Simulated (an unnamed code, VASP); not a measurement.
# SiS2 (SiS2 monolayer (from P2_1/c)) in two plane-wave programs

One calculation is typed for both programs; each brings its own data sets. How far apart do they land? Of the first pair: The structure shown is the start of the unnamed-code relaxation below; VASP solves that cell, so the two are compared at the walk's first step.

Calculated with the unnamed code; plane waves, with VASP 6.6.1 beside it; PBE.

### Step 1. The starting structure

The cell holds 12 atoms: 4 Si and 8 S. Cell: a = 5.880 Å, b = 7.947 Å, c = 29.838 Å, α = 90.0°, β = 90.0°, γ = 90.0°. Vacuum lies along c. The height across the vacuum is the one that the program set for its solve, not the one typed.

### Step 2. The unnamed code: relaxation, PBE

The unnamed code runs on its default PAW (the set named soft_2) files.

The two programs are compared at the cell with which this relaxation starts, whose forces are those of its first step.

Contents of input.yaml:

```yaml
crystal:
  lattice:
    - [5.879571, 0.0, 0.0]
    - [0.0, 7.946856, 0.0]
    - [0.0, 0.0, 27.019175]
  atoms:
    - { symbol: Si, position: [0.0, 1.0, 0.4731113] }
    - { symbol: Si, position: [0.5, 0.2290619, 0.4731113] }
    - { symbol: Si, position: [0.6631801, 0.5, 0.5268887] }
    - { symbol: Si, position: [0.1631801, 0.7290619, 0.5268887] }
    - { symbol: S, position: [0.1260317, 0.7613086, 0.448945] }
    - { symbol: S, position: [0.6260317, 0.4677533, 0.448945] }
    - { symbol: S, position: [0.1617956, 0.2180959, 0.444129] }
    - { symbol: S, position: [0.6617956, 0.010966, 0.444129] }
    - { symbol: S, position: [0.5371484, 0.2613086, 0.551055] }
    - { symbol: S, position: [0.0371484, 0.9677533, 0.551055] }
    - { symbol: S, position: [0.5013845, 0.7180959, 0.555871] }
    - { symbol: S, position: [0.0013845, 0.510966, 0.555871] }
  periodic: [true, true, false]
basis:
  ecutwfc: 420
  xc_grid: 2
hamiltonian:
  xc: pbe
kpoints:
  mp_grid: { grid: [6, 4, 1] }
scf:
  occupations: { method: fermi_dirac, width: 0.02 }
  max_iter: 80
relax:
  f_tol: 0.005
  max_steps: 60
  cell: {}
output:
  forces: true
checkpoint:
  write: "../cell.run"
  compress: false
  write_wavefunctions: false
  write_every: 100000
```

Launch:

```bash
dft run input.yaml --threads 4 --pin off --max-ram 10362MiB --backend cpu --events-out ev --progress --plain --runs-dir out
```

Numbers of over 12 decimals in the logs are rounded to 6 here.

The log of the run:

```text
Warning: crystal.periodic: the lattice vector that does not repeat stood 0.000° off the slab's normal, 27.019 Å along it as the deck builds it. The run solves the slab on a vector along the normal, 29.838 Å long, with every atom where it was (on the deck's vector they left 24.00 Å outside them, and the widest stretch free of ions among them is 1.45 Å). A fractional position that the run reports is one of the run's ce [...]
crystal.periodic: the lattice vector that does not repeat stood 0.000° off the slab's normal, 27.019 Å along it as the deck builds it. The run solves the slab on a vector along the normal, 29.838 Å long, with every atom where it was (on the deck's vector they left 24.00 Å outside them, and the widest stretch free of ions among them is 1.45 Å). A fractional position that the run reports is one of the run's cell, which [...]
Engine: dft, aarch64-unknown-linux-gnu
Pseudopotentials: kind: paw
Pseudopotential: Si, paw, valence charge 4, recommended cutoff 420 eV (normal), Si.paw
Pseudopotential: S, paw, valence charge 6, recommended cutoff 420 eV (normal), S.paw
Functional definition: PBE
  parameter kappa = 0.804
  parameter beta = 0.066725
  exchange = pbe_x(kappa = kappa, mu = beta*pi^2/3)
  correlation = pbe_c(beta = beta)
Crystal: 12 atoms, lattice volume = 1394.170 Å³
Basis set: ecut = 420 eV, 27283 PW (Γ), exchange–correlation on 80×108×400 points (8 copies of the dense FFT grid, shifted against one another)
Bands: 44, of which v1, the nominal top of the filled ones, is band 32 counted from 1 (31 counted from 0)
Symmetry: 4 space group operations
Space group: P21/c (ITA 14), of the structure as read, at distance tolerance 1.1e-4 Å
k-points: 12 of 24
Non-local potential: Si, projectors of the file, l = 0: 2, l = 1: 2, l = 2: 2
Non-local potential: S, projectors of the file, l = 0: 2, l = 1: 2, l = 2: 2
[...]
preconditioner: auto → Resta (q_TF=auto, 1.625 Å⁻¹)  ε∞=1.6  [insulator: Δε(μ)=3.485 eV  Ē_g=9.973 eV  σ=0.020 eV  W_gap=1.00  n_scr=108 (ndim 8)  ℏωp=7.9 eV  f_vac=0.764  D(μ)=0.00/eV (n_scr^D=0)  ε∞_Penn≈1.6  vacuum switching on, ρ_ref=7.2e-3 e/Å³]
SCF iter   2: F=—  HF=-9767.650574 eV  |F-HF|=—  |Δ(HF+E_count)|=   3.33e-4  Δρ=2.53e-4  dr2=4.67e-4  ethr=3.72e-6  ⟨swp⟩=2.2  Hψ=829  notcnv=0
SCF iter   3: F=—  HF=-9767.650571 eV  |F-HF|=—  |Δ(HF+E_count)|=   2.54e-6  Δρ=4.54e-5  dr2=3.29e-5  ethr=7.30e-7  ⟨swp⟩=2.3  Hψ=909  notcnv=0
SCF iter   4: F=—  HF=-9767.650317 eV  |F-HF|=—  |Δ(HF+E_count)|=   2.54e-4  Δρ=1.16e-5  dr2=2.64e-6  ethr=5.14e-8  ⟨swp⟩=3.0  Hψ=1137  notcnv=0
SCF iter   5: F=—  HF=-9767.650317 eV  |F-HF|=—  |Δ(HF+E_count)|=   2.27e-7  Δρ=3.65e-6  dr2=1.25e-7  ethr=4.13e-9  ⟨swp⟩=2.3  Hψ=874  notcnv=0
SCF iter   6: F=-9767.650317 eV  HF=-9767.650317 eV  |F-HF|=1.15e-9  |Δ(HF+E_count)|=   7.14e-8  Δρ=9.49e-7  dr2=1.27e-8  ethr=5.89e-11  ⟨swp⟩=6.0  Hψ=2404  notcnv=0
SCF 4 converged in 6 iterations: F = -9767.650317 eV  dr2 = 1.27e-8
relax step   4: F+E_penalty+E_count = -9767.65031730 eV  Δ(F+E_penalty+E_count) = -6.825e-4 eV  max|allowed force component| = 3.701e-2 eV/Å  Δτ_max = 0.0164 Å  P = -0.017 N/m  Ω = 1431.369 Å³  energy of the carried Pulay correction = -4.346e-4 eV  fix = [c, alpha, beta]  reactions: c -0.000 N/m; beta -0.000 N/m/rad  (6 SCF iters, dr2 threshold 3.77e-8 eV, accepted)
[...]
relax step   5: F+E_penalty+E_count = -9767.65097251 eV  Δ(F+E_penalty+E_count) = -6.552e-4 eV  max|allowed force component| = 3.895e-3 eV/Å  Δτ_max = 0.0156 Å  P = +0.009 N/m  Ω = 1435.901 Å³  energy of the carried Pulay correction = -4.867e-4 eV  fix = [c, alpha, beta]  reactions: c +0.000 N/m; beta +0.000 N/m/rad  (6 SCF iters, dr2 threshold 8.56e-8 eV, accepted)
[...]
relax step   6: F+E_penalty+E_count = -9767.65158739 eV  Δ(F+E_penalty+E_count) = -6.149e-4 eV  max|allowed force component| = 3.888e-3 eV/Å  Δτ_max = 0.0000 Å  P = +0.012 N/m  Ω = 1435.901 Å³  fix = [c, alpha, beta]  reactions: c +0.000 N/m; beta +0.000 N/m/rad  stress off target by 1.37e-2 N/m on what of the cell is left free  SCF on the basis re-selected at this cell (its energy is not comparable with the rows above)  (6 SCF iters)
basis re-selected at this cell: Δ(F+E_penalty+E_count) = -6.149e-4 eV, ΔP = +0.003 N/m vs the last step (what re-selecting the basis moved, of the pressure what is left beyond the Pulay correction that the steps carried, after the strain that the cell walked since its last selection, with what the two solves' SCF thresholds leave and, on support functions, any second-order correction that the steps lacked; it is no measure of the basis error at this ecutwfc). The dense FFT grid was sized anew with the basis: this SCF ran on 40×60×200 points, the steps before it on 40×54×200, so part of this shift can come from that change (see relax.cell in the input reference). [rest of the remark cut]
SCF converged after 6 iterations
Free energy (F): -9767.651587 eV
Harris-Foulkes:  -9767.651587 eV  (|F-HF|=7.38e-9)
Internal energy: -9767.651587 eV  (E = F + TS)
E sigma→0 (E₀):  -9767.651587 eV
Fermi energy:    -4.864923 eV
--- Per-component energies (eV) ---
  E_band       = -746.101671
  E_kinetic    = 1021.694394
  E_local      = -46319.709069  (includes V_loc(G=0)·N_el)
  E_nonlocal   = 327.263762
  E_hartree    = 22580.329172
  E_xc         = -997.805403
  E_vxc        = -886.314572  (∫ρ·V_xc dr)
  E_paw        = -6853.432049  (= ΣΔE_a)
  E_vpaw       = -49.694644  (= ΣTr[D̂ρ^β])
  E_aug_tail   = 0.000035  (compensation charges beyond the density's cutoff)
  E_ewald      = 20474.007571
  E_smearing   = -0.000000  (= −TS)
  E_closure    = 0.000000  (closes the sum)
  Σ components = -9767.651587   (vs F -9767.651587, Δ=0.00e0)
--- Forces (eV/Å), atoms counted from 1 ---
  atom   1  Si     0.00116051    -0.00099078     0.00388824
  atom   2  Si     0.00116051     0.00099078     0.00388824
  atom   3  Si    -0.00116051    -0.00099078    -0.00388824
  atom   4  Si    -0.00116051     0.00099078    -0.00388824
  atom   5  S      0.00300524     0.00070213    -0.00054970
  atom   6  S      0.00300524    -0.00070213    -0.00054970
  atom   7  S     -0.00190828    -0.00125742    -0.00086685
  atom   8  S     -0.00190828     0.00125742    -0.00086685
  atom   9  S     -0.00300524     0.00070213     0.00054970
  atom  10  S     -0.00300524    -0.00070213     0.00054970
  atom  11  S      0.00190828    -0.00125742     0.00086685
  atom  12  S      0.00190828     0.00125742     0.00086685
  max |Σ_I F_I| component: 0.00e0 eV/Å
--- 2D stress c σ (N/m, compression-positive) ---
        0.009763      -0.000000      -0.000000
       -0.000000       0.013721      -0.000000
       -0.000000      -0.000000       0.000000
  P = ½ c Tr σ = 0.0117 N/m
--- Relaxed structure (5 steps of the walk, 5 accepted, 1 SCFs on fresh bases) ---
  F+E_penalty+E_count = -9767.65158739 eV   max|allowed force component| = 3.888e-3 eV/Å   (the final SCF, on the basis selected at the relaxed cell)
  cell:  # Å, volume = 1435.9006 Å³
    - [5.937373, 0, 0]
    - [0, 8.105041, 0]
    - [0, 0, 29.8383533057]
  atoms:
    - { symbol: Si, position: [0.00522643, 1.000129, 0.428248] }
    - { symbol: Si, position: [0.505226, 0.228933, 0.428248] }
    - { symbol: Si, position: [0.657954, 0.500129, 0.477271] }
    - { symbol: Si, position: [0.157954, 0.728933, 0.477271] }
    - { symbol: S, position: [0.124187, 0.762369, 0.406145] }
    - { symbol: S, position: [0.624187, 0.466693, 0.406145] }
    - { symbol: S, position: [0.168372, 0.214354, 0.401371] }
    - { symbol: S, position: [0.668372, 0.014708, 0.401371] }
    - { symbol: S, position: [0.538993, 0.262369, 0.499374] }
    - { symbol: S, position: [0.038993, 0.966693, 0.499374] }
    - { symbol: S, position: [0.494808, 0.714354, 0.504148] }
    - { symbol: S, position: [-0.00519235, 0.514708, 0.504148] }
```

Elapsed: 2.3 min, on 4 threads of Arm Neoverse N1, shared host; peak memory 2.2 GiB.

Reading the cycles: dr2 is the Hartree energy of the density residual (eV), the measure of convergence; HF is the Harris–Foulkes estimate of the energy, which meets the free energy F at convergence.

### Step 3. VASP: single point, PBE, start cell, pair 1

The same cell, functional, mesh and smearing now go to VASP, with its own data sets.

Lines of VASP's logs that name or quote its potential files are left out.

Contents of INCAR:

```
SYSTEM = SiS2
PREC = Accurate
ENCUT = 400
EDIFF = 1E-06
NELM = 120
ISMEAR = -1
SIGMA = 0.02
LREAL = .FALSE.
ALGO = Normal
GGA = PE
NBANDS = 44
LORBIT = 11
LWAVE = .FALSE.
LCHARG = .FALSE.
ISIF = 2
LDIPOL = .TRUE.
IDIPOL = 3
DIPOL = 0.5 0.5 0.453
LVHAR = .TRUE.
LASPH = .TRUE.
GGA_COMPAT = .FALSE.
EFERMI = MIDGAP
NELMDL = -8
KPAR = 2
```

Contents of POSCAR:

```
SiS2
1.0
    5.8795710000      0.0000000000      0.0000000000
    0.0000000000      7.9468560000      0.0000000000
    0.0000000000      0.0000000000     29.8383530000
Si S
4 8
Direct
    0.0000000000      0.0000000000      0.4284109448
    0.4999999150      0.2290619083      0.4284109448
    0.6631800177      0.5000000000      0.4771073658
    0.1631801028      0.7290619083      0.4771073658
    0.1260316441      0.7613086232      0.4065279340
    0.6260317292      0.4677532851      0.4065279340
    0.1617956480      0.2180959363      0.4021669360
    0.6617955630      0.0109659720      0.4021669360
    0.5371483736      0.2613086232      0.4989903766
    0.0371484586      0.9677532851      0.4989903766
    0.5013845398      0.7180959363      0.5033513747
    0.0013844548      0.5109659720      0.5033513747
```

Contents of KPOINTS:

```
Automatic mesh
0
Gamma
6 4 1
0 0 0
```

PAW data sets: Si and S (PBE family, release 64).

Launch:

```bash
mpirun -np 2 vasp_std
```

The log of the run:

```text
[banner, memory and clock lines left out]
running    2 mpi-ranks, on    1 nodes
 distrk:  each k-point on    1 cores,    2 groups
 distr:  one band on    1 cores,    1 groups

 POSCAR found type information on POSCAR SiS
 POSCAR found :  2 types and      12 ions
 LDA part: xc-table for (Slater+PW92), standard interpolation
 POSCAR, INCAR and KPOINTS ok, starting setup
 FFT: planning ... GRIDC
 FFT: planning ... GRID_SOFT
 FFT: planning ... GRID
 WAVECAR not read
 entering main loop
       N       E                     dE             d eps       ncg     rms          rms(c)
DAV:   1     0.492228187489E+03    0.49223E+03   -0.16700E+04  1152   0.802E+02
DAV:   2     0.392004071554E+02   -0.45303E+03   -0.43518E+03  1644   0.178E+02
DAV:   3    -0.596856484537E+02   -0.98886E+02   -0.98225E+02  1284   0.889E+01
DAV:   4    -0.642810651881E+02   -0.45954E+01   -0.45613E+01  1368   0.246E+01
DAV:   5    -0.644197327964E+02   -0.13867E+00   -0.13830E+00  1476   0.378E+00
DAV:   6    -0.644236170349E+02   -0.38842E-02   -0.38763E-02  1408   0.676E-01
DAV:   7    -0.644238359622E+02   -0.21893E-03   -0.21885E-03  1528   0.139E-01
DAV:   8    -0.644238427396E+02   -0.67774E-05   -0.67758E-05  1352   0.229E-02    0.249E+01
DAV:   9    -0.628404331110E+02    0.15834E+01   -0.25487E+00  1228   0.510E+00    0.154E+01
DAV:  10    -0.626326229934E+02    0.20781E+00   -0.23466E+00  1296   0.497E+00    0.267E+00
DAV:  11    -0.625871465929E+02    0.45476E-01   -0.31720E-01  1244   0.210E+00    0.167E+00
DAV:  12    -0.625860871550E+02    0.10594E-02   -0.12897E-02  1344   0.460E-01    0.766E-01
DAV:  13    -0.625845819189E+02    0.15052E-02   -0.66160E-03  1256   0.297E-01    0.618E-01
DAV:  14    -0.625841988072E+02    0.38311E-03   -0.24685E-03  1304   0.183E-01    0.191E-01
[...]
DAV:  23    -0.625864692489E+02   -0.62793E-04   -0.16176E-06  1036   0.296E-03    0.387E-03
DAV:  24    -0.625864777025E+02   -0.84535E-05   -0.15237E-07   960   0.135E-03    0.308E-03
DAV:  25    -0.625864826767E+02   -0.49743E-05   -0.58327E-08   840   0.806E-04    0.191E-03
DAV:  26    -0.625864987458E+02   -0.16069E-04   -0.37775E-07   852   0.150E-03    0.152E-03
DAV:  27    -0.625865019711E+02   -0.32253E-05   -0.71326E-08   936   0.779E-04    0.753E-04
DAV:  28    -0.625865039153E+02   -0.19442E-05   -0.35814E-08   856   0.529E-04    0.420E-04
DAV:  29    -0.625865071028E+02   -0.31874E-05   -0.60627E-08   836   0.589E-04    0.225E-04
DAV:  30    -0.625865075503E+02   -0.44754E-06   -0.13432E-08   888   0.299E-04
   1 F= -.62586508E+02 E0= -.62586508E+02  d E =0.000000E+00
```

Hardware: 2 MPI ranks of Intel Xeon Platinum 8375C at 2.90GHz (Ice Lake), shared host.

Parts of OUTCAR (step 3):

```text
ion  position               nearest neighbor table
   1  0.000  0.000  0.428-   7 2.13  10 2.13   5 2.14   8 2.14   4 2.77
   2  0.500  0.229  0.428-   8 2.13   9 2.13   6 2.14   7 2.14   3 2.77
   3  0.663  0.500  0.477-  11 2.13   6 2.13   9 2.14  12 2.14   2 2.77
   4  0.163  0.729  0.477-  12 2.13   5 2.13  10 2.14  11 2.14   1 2.77
   5  0.126  0.761  0.407-   4 2.13   1 2.14
   6  0.626  0.468  0.407-   3 2.13   2 2.14
   7  0.162  0.218  0.402-   1 2.13   2 2.14
   8  0.662  0.011  0.402-   2 2.13   1 2.14
   9  0.537  0.261  0.499-   2 2.13   3 2.14
  10  0.037  0.968  0.499-   1 2.13   4 2.14
  11  0.501  0.718  0.503-   3 2.13   4 2.14
  12  0.001  0.511  0.503-   4 2.13   3 2.14

  LATTYP: Found a simple orthorhombic cell.
 ALAT       =     5.8795710000
 B/A-ratio  =     1.3516047344
 C/A-ratio  =     5.0749200920

 Subroutine GETGRP returns: Found  4 space group operations
 (whereof  1 operations were pure point group operations)

The static configuration has the point symmetry C_1 .
 The point group associated with its full space group is C_2h.

 Found     12 irreducible k-points:

   k-points           NKPTS =     12   k-points in BZ     NKDIM =     12   number of bands    NBANDS=     44

   dimension x,y,z NGX =    40 NGY =   54 NGZ =  196
   dimension x,y,z NGXF=    80 NGYF=  108 NGZF=  392

   ENCUT  =  400.0 eV  29.40 Ry    5.42 a.u.   9.59 12.96 48.66*2*pi/ulx,y,z

   NELECT =      64.0000    total number of electrons

 k-points in reciprocal lattice and weights: Automatic mesh
   0.00000000  0.00000000  0.00000000       0.042
   0.16666667  0.00000000  0.00000000       0.083
   0.33333333  0.00000000  0.00000000       0.083
   0.50000000  0.00000000  0.00000000       0.042
   0.00000000  0.25000000  0.00000000       0.083
   0.16666667  0.25000000  0.00000000       0.167
   0.33333333  0.25000000  0.00000000       0.167
   0.50000000  0.25000000  0.00000000       0.083
   0.00000000  0.50000000  0.00000000       0.042
   0.16666667  0.50000000  0.00000000       0.083
   0.33333333  0.50000000  0.00000000       0.083
   0.50000000  0.50000000  0.00000000       0.042

 dipolmoment           0.000000      0.000000      0.000005 electrons x Angstroem

 average (electrostatic) potential at core
       1 -93.9649       2 -93.9649       3 -93.9649       4 -93.9649       5 -95.0544
       6 -95.0544       7 -95.0585       8 -95.0585       9 -95.0544      10 -95.0544
      11 -95.0585      12 -95.0584

 E-fermi :  -3.0669

 k-point     1 :       0.0000    0.0000    0.0000
  band No.  band energies     occupation
    ...
     28      -5.5114      2.00000
     29      -5.1370      2.00000
     30      -5.0905      2.00000
     31      -5.0839      2.00000
     32      -4.9670      2.00000
     33      -1.2353      0.00000
     34      -0.8115      0.00000
     35      -0.6615      0.00000
     36      -0.4797      0.00000
     37      -0.1871      0.00000
    ...

 k-point     2 :       0.1667    0.0000    0.0000
  band No.  band energies     occupation
    ...
     28      -5.4013      2.00000
     29      -5.3279      2.00000
     30      -5.2117      2.00000
     31      -5.0669      2.00000
     32      -5.0598      2.00000
     33      -1.2053      0.00000
     34      -0.8041      0.00000
     35      -0.7882      0.00000
     36      -0.3979      0.00000
     37      -0.0773      0.00000
    ...

 k-point     3 :       0.3333    0.0000    0.0000
  band No.  band energies     occupation
    ...
     28      -5.3623      2.00000
     29      -5.1854      2.00000
     30      -5.1836      2.00000
     31      -5.0689      2.00000
     32      -5.0124      2.00000
     33      -1.2529      0.00000
     34      -1.1019      0.00000
     35      -0.8969      0.00000
     36      -0.4885      0.00000
     37       0.0422      0.00000
    ...

  Total        2.6084118      3.3575121      2.6659002      0.0000000      0.0000000      0.1887531
  in kB        2.9975809      3.8584452      3.0636464      0.0000000      0.0000000      0.2169146
  external PRESSURE =       3.3065575 kB  Pullay stress =       0.0000000 kB

  energy-cutoff  :      400.00
  volume of cell :     1394.17
      direct lattice vectors                 reciprocal lattice vectors
     5.879571000  0.000000000  0.000000000     0.170080436  0.000000000  0.000000000
     0.000000000  7.946856000  0.000000000     0.000000000  0.125835928  0.000000000
     0.000000000  0.000000000 29.838353000     0.000000000  0.000000000  0.033513914

 POSITION                                       TOTAL-FORCE (eV/Angst)
 -----------------------------------------------------------------------------------
      0.00000      0.00000     12.78308         0.025836      0.015149      0.014790
      2.93979      1.82032     12.78308         0.025836     -0.015149      0.014790
      3.89921      3.97343     14.23610        -0.025836      0.015149     -0.014790
      0.95943      5.79375     14.23610        -0.025836     -0.015149     -0.014790
      0.74101      6.05001     12.13012         0.037026     -0.142558     -0.282888
      3.68080      3.71717     12.13012         0.037026      0.142558     -0.282888
      0.95129      1.73318     12.00000        -0.077900      0.164207     -0.203773
      3.89107      0.08715     12.00000        -0.077900     -0.164207     -0.203773
      3.15820      2.07658     14.88905        -0.037026     -0.142558      0.282888
      0.21842      7.69060     14.88905        -0.037026      0.142558      0.282888
      2.94793      5.70660     15.01918         0.077900      0.164207      0.203773
      0.00814      4.06057     15.01918         0.077900     -0.164207      0.203773
 -----------------------------------------------------------------------------------
    total drift:                                0.000044      0.000270      0.000021

  FREE ENERGIE OF THE ION-ELECTRON SYSTEM (eV)
  ---------------------------------------------------
  free  energy   TOTEN  =       -62.5865075503 eV

  energy  without entropy=      -62.5865075503  energy(sigma->0) =      -62.58650755

 vacuum level on the upper side and lower side of the slab         1.760         1.760

 total charge
# of ion       s       p       d       tot
------------------------------------------
    1        0.706   0.868   0.000   1.574
    2        0.706   0.868   0.000   1.574
    3        0.706   0.868   0.000   1.574
    4        0.706   0.868   0.000   1.574
    5        1.352   2.410   0.000   3.762
    6        1.352   2.410   0.000   3.762
    7        1.347   2.424   0.000   3.770
    8        1.347   2.424   0.000   3.770
    9        1.352   2.410   0.000   3.762
   10        1.352   2.410   0.000   3.762
   11        1.347   2.424   0.000   3.770
   12        1.347   2.424   0.000   3.770
--------------------------------------------------
tot         13.621  22.806   0.000  36.427

[... 3 further parts left out ...]
```

(Part 1 of 2 ends here.)

[Lines on the potential files, build, host, timing and source positions are cut from VASP's logs without a mark.]

[Logs are printed without paths, hosts, clocks, repeated set-up lines and the standing remarks that a program may print on its own settings, such as how far it seeks lower states.]

[Hosts, paths, dates, database ids (printed as entryN), source tags and the programs' standing remarks are cut or masked in the printed files.]

[VASP runs that did not converge can be left out without a line of their own.]
